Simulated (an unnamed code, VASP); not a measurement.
# Cross-check of TiS2 between VASP and the unnamed code, part 2 of 2

Wanted: the spread between two codes on one cell, functional and k mesh. The cell is taken from a series of runs on this material, whose earlier steps may have relaxed, scaled, displaced or heated it; both programs get it as it stands.

VASP 6.6.1 and the unnamed code.

So far: The starting structure; the unnamed code: zone-centre phonons, PBEsol with D3(BJ).

### Step 3. VASP: zone-centre phonons, PBEsol with D3(BJ)

Level of this step: PBEsol with D3(BJ), no spin polarisation; plane waves and PAW (S, Ti_sv) (VASP).

The same cell, functional, mesh and smearing now go to VASP, with its own data sets.

Lines of VASP's logs that name or quote its potential files are left out.

Input file INCAR:

```
SYSTEM = TiS2
PREC = Accurate
ENCUT = 500
EDIFF = 1E-08
NELM = 120
ISMEAR = 1
SIGMA = 0.2
LREAL = .FALSE.
ALGO = Normal
GGA = PS
IVDW = 12
NBANDS = 18
LASPH = .TRUE.
LORBIT = 11
LWAVE = .FALSE.
LCHARG = .FALSE.
ISIF = 2
IBRION = 6
NFREE = 2
POTIM = 0.015
NSW = 1
GGA_COMPAT = .FALSE.
KPAR = 2
```

Input file POSCAR:

```
TiS2
1.0
    3.1957844496      0.0000000000      0.0000000000
   -1.5978922248      2.7676305184      0.0000000000
    0.0000000000      0.0000000000      5.1203331083
S Ti
2 1
Direct
    0.3333333333      0.6666666667      0.2838860533
    0.6666666667      0.3333333333      0.7161139467
    0.0000000000      0.0000000000      0.0000000000
```

Input file KPOINTS:

```
Automatic mesh
0
Gamma
15 15 8
0 0 0
```

Potentials, in the order of the species: S and Ti_sv (PBE family, release 64).

Run with:

```bash
> mpirun -np 2 vasp_std
```

Numbers of over 12 decimals in the logs are rounded to 6 here.

Output:

```text
[banner, memory and clock lines left out]
running    2 mpi-ranks, on    1 nodes
 distrk:  each k-point on    1 cores,    2 groups
 distr:  one band on    1 cores,    1 groups

 POSCAR found type information on POSCAR S Ti
 POSCAR found :  2 types and       3 ions
|                                                                             |
|               ----> ADVICE to this user running VASP <----                  |
|                                                                             |
|     You enforced a specific xc type in the INCAR file but a different       |
|     [... a line on the potential file left out ...]
|     I HOPE YOU KNOW WHAT YOU ARE DOING!                                     |
|                                                                             |

 LDA part: xc-table for (Slater+PW92), standard interpolation
 POSCAR, INCAR and KPOINTS ok, starting setup
 FFT: planning ... GRIDC
 FFT: planning ... GRID_SOFT
 FFT: planning ... GRID
 WAVECAR not read
 entering main loop
       N       E                     dE             d eps       ncg     rms          rms(c)
DAV:   1     0.207412357857E+03    0.20741E+03   -0.11726E+04  6912   0.137E+03
DAV:   2    -0.294317151851E+01   -0.21036E+03   -0.20447E+03  7222   0.361E+02
DAV:   3    -0.228567415534E+02   -0.19914E+02   -0.19342E+02  9820   0.103E+02
DAV:   4    -0.235908043880E+02   -0.73406E+00   -0.73204E+00  9066   0.185E+01
DAV:   5    -0.236123612852E+02   -0.21557E-01   -0.21551E-01 10098   0.302E+00    0.173E+01
DAV:   6    -0.217367074383E+02    0.18757E+01   -0.25553E+01  8642   0.442E+01    0.986E+00
DAV:   7    -0.210158075372E+02    0.72090E+00   -0.12449E+01  8934   0.266E+01    0.641E+00
DAV:   8    -0.208519577018E+02    0.16385E+00   -0.18006E+00  8474   0.115E+01    0.195E+00
DAV:   9    -0.208375675616E+02    0.14390E-01   -0.16840E-01  8654   0.371E+00    0.674E-01
DAV:  10    -0.208380505708E+02   -0.48301E-03   -0.10435E-02  8078   0.850E-01    0.235E-01
DAV:  11    -0.208381843325E+02   -0.13376E-03   -0.16935E-03  8464   0.322E-01    0.181E-01
DAV:  12    -0.208379587962E+02    0.22554E-03   -0.56929E-04  8910   0.183E-01    0.744E-02
DAV:  13    -0.208379409390E+02    0.17857E-04   -0.20650E-04  8948   0.117E-01    0.289E-02
DAV:  14    -0.208379392963E+02    0.16428E-05   -0.11382E-05  7536   0.262E-02    0.111E-02
DAV:  15    -0.208379397453E+02   -0.44905E-06   -0.72455E-07  8524   0.628E-03    0.489E-03
DAV:  16    -0.208379397862E+02   -0.40910E-07   -0.58486E-08  7864   0.209E-03    0.121E-03
DAV:  17    -0.208379397440E+02    0.42190E-07   -0.33384E-08  5872   0.143E-03    0.411E-04
DAV:  18    -0.208379397334E+02    0.10660E-07   -0.40538E-09  4074   0.685E-04    0.105E-04
DAV:  19    -0.208379397314E+02    0.19845E-08   -0.97873E-10  3972   0.356E-04
   1 F= -.22112413E+02 E0= -.22112001E+02  d E =-.123664E-02
[... from here on, the cycles between the ionic steps are left out ...]
   2 F= -.22111779E+02 E0= -.22111374E+02  d E =-.121620E-02
   3 F= -.22111779E+02 E0= -.22111374E+02  d E =-.121622E-02
   4 F= -.22110830E+02 E0= -.22110408E+02  d E =-.126649E-02
   5 F= -.22110836E+02 E0= -.22110439E+02  d E =-.118865E-02
   6 F= -.22111714E+02 E0= -.22111324E+02  d E =-.116971E-02
   7 F= -.22111714E+02 E0= -.22111324E+02  d E =-.116967E-02
   8 F= -.22110104E+02 E0= -.22109703E+02  d E =-.120372E-02
 Finite differences progress:
  Degree of freedom:   4/  4
  Displacement:        1/  2
  Total:               7/  8
 bond charge predicted
       N       E                     dE             d eps       ncg     rms          rms(c)
DAV:   1    -0.208075303735E+02    0.28102E-01   -0.25829E+00  8888   0.371E+01    0.469E-01
DAV:   2    -0.208355841068E+02   -0.28054E-01   -0.30833E-01  6914   0.464E+00    0.198E-01
DAV:   3    -0.208356919463E+02   -0.10784E-03   -0.52969E-03  8970   0.658E-01    0.117E-01
DAV:   4    -0.208356685689E+02    0.23377E-04   -0.11463E-03  8758   0.276E-01    0.805E-02
DAV:   5    -0.208356316760E+02    0.36893E-04   -0.29291E-04  8972   0.142E-01    0.378E-02
DAV:   6    -0.208356326522E+02   -0.97625E-06   -0.17145E-05  8490   0.337E-02    0.231E-02
DAV:   7    -0.208356324364E+02    0.21579E-06   -0.24639E-06  8704   0.131E-02    0.678E-03
DAV:   8    -0.208356324163E+02    0.20148E-07   -0.67693E-07  8942   0.619E-03    0.125E-03
DAV:   9    -0.208356323946E+02    0.21691E-07   -0.12937E-07  7936   0.285E-03    0.149E-03
DAV:  10    -0.208356323929E+02    0.17130E-08   -0.75762E-09  4270   0.617E-04
   9 F= -.22110104E+02 E0= -.22109703E+02  d E =-.120371E-02
 Finite differences progress:
  Degree of freedom:   4/  4
  Displacement:        2/  2
  Total:               8/  8
```

Hardware: 2 MPI ranks of Intel Xeon Platinum 8488C (Sapphire Rapids), shared host.

OUTCAR, selected parts (step 3):

```text
ion  position               nearest neighbor table
   1  0.333  0.667  0.284-   3 2.35   3 2.35   3 2.35
   2  0.667  0.333  0.716-   3 2.35   3 2.35   3 2.35
   3  0.000  0.000  0.000-   1 2.35   2 2.35   2 2.35   1 2.35   2 2.35   1 2.35

  LATTYP: Found a hexagonal cell.
 ALAT       =     3.1957844496
 C/A-ratio  =     1.6022147892

 Subroutine GETGRP returns: Found 12 space group operations
 (whereof 12 operations were pure point group operations)

The static configuration has the point symmetry D_3d.

 Found    192 irreducible k-points:

   k-points           NKPTS =    192   k-points in BZ     NKDIM =    192   number of bands    NBANDS=     18

   dimension x,y,z NGX =    24 NGY =   24 NGZ =   40
   dimension x,y,z NGXF=    48 NGYF=   48 NGZF=   80

   ENCUT  =  500.0 eV  36.75 Ry    6.06 a.u.   5.83  5.83  9.34*2*pi/ulx,y,z

   NELECT =      24.0000    total number of electrons

 k-points in reciprocal lattice and weights: Automatic mesh
   0.00000000  0.00000000  0.00000000       0.001
   0.06666667 -0.00000000  0.00000000       0.003
   0.13333333  0.00000000  0.00000000       0.003
   0.20000000 -0.00000000  0.00000000       0.003
   0.26666667  0.00000000  0.00000000       0.003
   0.33333333  0.00000000  0.00000000       0.003
   0.40000000  0.00000000  0.00000000       0.003
   0.46666667 -0.00000000  0.00000000       0.003
   0.06666667  0.06666667  0.00000000       0.003
[...]
0.33333333  0.26666667  0.50000000       0.007
   0.33333333  0.33333333  0.50000000       0.001

 Edisp (eV)   -1.27447

 average (electrostatic) potential at core
       1 -83.1768       2 -83.2218       3 -72.4819

 E-fermi :   8.3056

 k-point     1 :       0.0000    0.0000    0.0000
  band No.  band energies     occupation
    ...
      5      -6.8353      2.00000
      6      -3.8838      2.00000
      7       1.4954      2.00000
      8       5.6098      2.00000
      9       5.6098      2.00000
     10       8.9123     -0.00015
     11       8.9123     -0.00015
     12       9.0435     -0.00000
     13       9.1133     -0.00000
     14       9.1133     -0.00000
    ...

 k-point     2 :       0.0667   -0.0000    0.0000
  band No.  band energies     occupation
    ...
      6      -3.8711      2.00000
      7       1.5770      2.00000
      8       5.4803      2.00000
      9       5.6286      2.00000
     10       8.1962      1.78929
     11       8.4544      0.05130
     12       9.0085     -0.00001
     13       9.1184     -0.00000
     14       9.4849     -0.00000
     15       9.5024     -0.00000
    ...

 k-point     3 :       0.1333    0.0000    0.0000
  band No.  band energies     occupation
    ...
      7       1.8155      2.00000
      8       5.1432      2.00000
      9       5.6771      2.00000
     10       7.1133      2.00000
     11       7.9129      2.01798
     12       8.5843     -0.06402
     13       8.9619     -0.00004
     14       9.7802     -0.00000
     15       9.8327     -0.00000
     16      11.9645     -0.00000
    ...

 Edisp (eV)   -1.27447

  Total       2.33318     2.33318     2.36499     0.00000     0.00000     0.00000
  in kB      82.54207    82.54207    83.66744     0.00000     0.00000     0.00000
  external pressure =       82.92 kB  Pullay stress =        0.00 kB

  energy-cutoff  :      500.00
  volume of cell :       45.29
      direct lattice vectors                 reciprocal lattice vectors
     3.195784450  0.000000000  0.000000000     0.312912218  0.180659953  0.000000000
    -1.597892225  2.767630518  0.000000000     0.000000000  0.361319906  0.000000000
     0.000000000  0.000000000  5.120333108     0.000000000  0.000000000  0.195299794

 POSITION                                       TOTAL-FORCE (eV/Angst)
 -----------------------------------------------------------------------------------
     -0.00000      1.84509      1.45359         0.000000     -0.000000     -0.153156
      1.59789      0.92254      3.66674        -0.000000      0.000000     -0.154399
      0.00000      0.00000     -0.01500        -0.000000     -0.000000      0.307555
 -----------------------------------------------------------------------------------
    total drift:                                0.000001     -0.000000      0.000562

  FREE ENERGIE OF THE ION-ELECTRON SYSTEM (eV)
  ---------------------------------------------------
  free  energy   TOTEN  =       -22.1101042670 eV

  energy  without entropy=      -22.1089005562  energy(sigma->0) =      -22.10970303

 Eigenvectors and eigenvalues of the dynamical matrix
 ----------------------------------------------------

   1 f  =   13.516933 THz    84.929392 2PiTHz  450.876337 cm-1    55.901516 meV
             X         Y         Z           dx          dy          dz
     -0.000000  1.845087  1.453591    -0.000000    0.000000   -0.462166
      1.597892  0.922544  3.666742    -0.000000    0.000000   -0.462166
      0.000000  0.000000  0.000000     0.000000    0.000000    0.756839

   2 f  =   11.661928 THz    73.274053 2PiTHz  389.000038 cm-1    48.229836 meV
             X         Y         Z           dx          dy          dz
     -0.000000  1.845087  1.453591    -0.000000    0.000000    0.707107
      1.597892  0.922544  3.666742     0.000000    0.000000   -0.707107
      0.000000  0.000000  0.000000     0.000000   -0.000000    0.000000

   3 f  =    7.888943 THz    49.567690 2PiTHz  263.146811 cm-1    32.626032 meV
             X         Y         Z           dx          dy          dz
     -0.000000  1.845087  1.453591    -0.000004    0.707107   -0.000000
      1.597892  0.922544  3.666742     0.000004   -0.707107    0.000000
      0.000000  0.000000  0.000000    -0.000000    0.000000    0.000000

   4 f  =    7.888943 THz    49.567690 2PiTHz  263.146811 cm-1    32.626032 meV
             X         Y         Z           dx          dy          dz
     -0.000000  1.845087  1.453591    -0.707107   -0.000004   -0.000000
      1.597892  0.922544  3.666742     0.707107    0.000004    0.000000
      0.000000  0.000000  0.000000     0.000000   -0.000000    0.000000

   5 f  =    7.438545 THz    46.737760 2PiTHz  248.123168 cm-1    30.763338 meV
             X         Y         Z           dx          dy          dz
     -0.000000  1.845087  1.453591    -0.000003   -0.462059    0.000000
      1.597892  0.922544  3.666742    -0.000003   -0.462059    0.000000
      0.000000  0.000000  0.000000     0.000004    0.756969    0.000000

   6 f  =    7.438545 THz    46.737760 2PiTHz  248.123168 cm-1    30.763338 meV
             X         Y         Z           dx          dy          dz
     -0.000000  1.845087  1.453591     0.462059   -0.000003    0.000000
      1.597892  0.922544  3.666742     0.462059   -0.000003   -0.000000
      0.000000  0.000000  0.000000    -0.756969    0.000004    0.000000

   7 f/i=    0.003432 THz     0.021562 2PiTHz    0.114470 cm-1     0.014192 meV
             X         Y         Z           dx          dy          dz
     -0.000000  1.845087  1.453591     0.065681   -0.531213   -0.000000
      1.597892  0.922544  3.666742     0.065681   -0.531213   -0.000000
      0.000000  0.000000  0.000000     0.080184   -0.648512    0.000000

   8 f/i=    0.003432 THz     0.021562 2PiTHz    0.114470 cm-1     0.014192 meV
             X         Y         Z           dx          dy          dz
     -0.000000  1.845087  1.453591    -0.531213   -0.065681   -0.000000
      1.597892  0.922544  3.666742    -0.531213   -0.065681    0.000000
      0.000000  0.000000  0.000000    -0.648512   -0.080184    0.000000

   9 f/i=    0.003552 THz     0.022318 2PiTHz    0.118481 cm-1     0.014690 meV
             X         Y         Z           dx          dy          dz
     -0.000000  1.845087  1.453591     0.000000   -0.000000    0.535166
      1.597892  0.922544  3.666742     0.000000   -0.000000    0.535166
      0.000000  0.000000  0.000000    -0.000000    0.000000    0.653601

 ELASTIC MODULI CONTR FROM IONIC RELAXATION (kBar)
 Direction    XX          YY          ZZ          XY          YZ          ZX
 --------------------------------------------------------------------------------
 XX        -485.4753   -302.2083   -612.9419      0.0000    269.8116     -0.0000
 YY        -302.2083   -485.4753   -612.9419      0.0000   -269.8116     -0.0000
 ZZ        -612.9419   -612.9419   -953.9305      0.0000     -0.0000     -0.0000
 XY           0.0000      0.0000      0.0000    -91.6335     -0.0000    269.8116
 YZ         269.8116   -269.8116     -0.0000     -0.0000   -794.4507      0.0000
 ZX          -0.0000     -0.0000     -0.0000    269.8116      0.0000   -794.4507
 --------------------------------------------------------------------------------

 total charge
# of ion       s       p       d       tot
------------------------------------------
    1        1.358   2.367   0.000   3.725
    2        1.358   2.367   0.000   3.725
    3        2.206   6.238   1.987  10.432
--------------------------------------------------
tot          4.921  10.972   1.987  17.881

[... 3 further parts left out ...]
```

CONTCAR:

```
TiS2
   1.00000000000000
     3.1957844496000001    0.0000000000000000    0.0000000000000000
    -1.5978922248000000    2.7676305183999999    0.0000000000000000
     0.0000000000000000    0.0000000000000000    5.1203331082999997
  S               Ti
     2     1
Direct
     0.3333333332999970    0.6666666667000030    0.2838860533000016
     0.6666666667000030    0.3333333332999970    0.7161139466999984
     0.0000000000000000    0.0000000000000000   -0.0029294969063019
```

Levels, forces or a CONTCAR printed for this step are those of its last displaced cell, not of the structure at rest.

### Step 4. Differences

Known differences besides the potentials themselves: the cutoff is 420 eV in the unnamed code and 500 eV in VASP; the unnamed code makes its cores anew for this functional, VASP keeps those of its PBE data sets; the unnamed code takes the dispersion share of the force constants at frozen C6 weights, VASP differentiates the full forces; VASP uses finite displacements, the unnamed code perturbation theory. Total energies have different zeros and are not compared.

The two programs side by side:

```csv
quantity,unnamed code,VASP,difference
optical mode 1 to 2 (cm⁻¹),248.5,248.1,+0.16 %
optical mode 3 to 4 (cm⁻¹),263.0,263.1,-0.04 %
optical mode 5 (cm⁻¹),389.2,389.0,+0.04 %
optical mode 6 (cm⁻¹),450.1,450.9,-0.17 %
```

Modes are paired by rising frequency, not by their patterns, so a pair may set unlike modes beside each other; they are those without the splitting of longitudinal modes.

### Step 5. Summary of results

| Item | Value |
| --- | --- |
| r.m.s. difference of the optical zone-centre modes, each program's sorted by frequency (zone-centre phonons, PBEsol with D3(BJ)) | 0.40 cm⁻¹ |

What this shows: The r.m.s. difference of the optical zone-centre modes, each program's sorted by frequency is 0.40 cm⁻¹ (zone-centre phonons, PBEsol with D3(BJ)). Such differences can come from data sets, numerical settings and the points named under the comparisons, not from the functional's error against experiment.

[Lines on the potential files, build, host, timing and source positions are cut from VASP's logs without a mark.]

[Logs are printed without paths, hosts, clocks, repeated set-up lines and the standing remarks that a program may print on its own settings, such as how far it seeks lower states.]

[Hosts, paths, dates, database ids (printed as entryN), source tags and the programs' standing remarks are cut or masked in the printed files.]

[VASP runs that did not converge can be left out without a line of their own.]
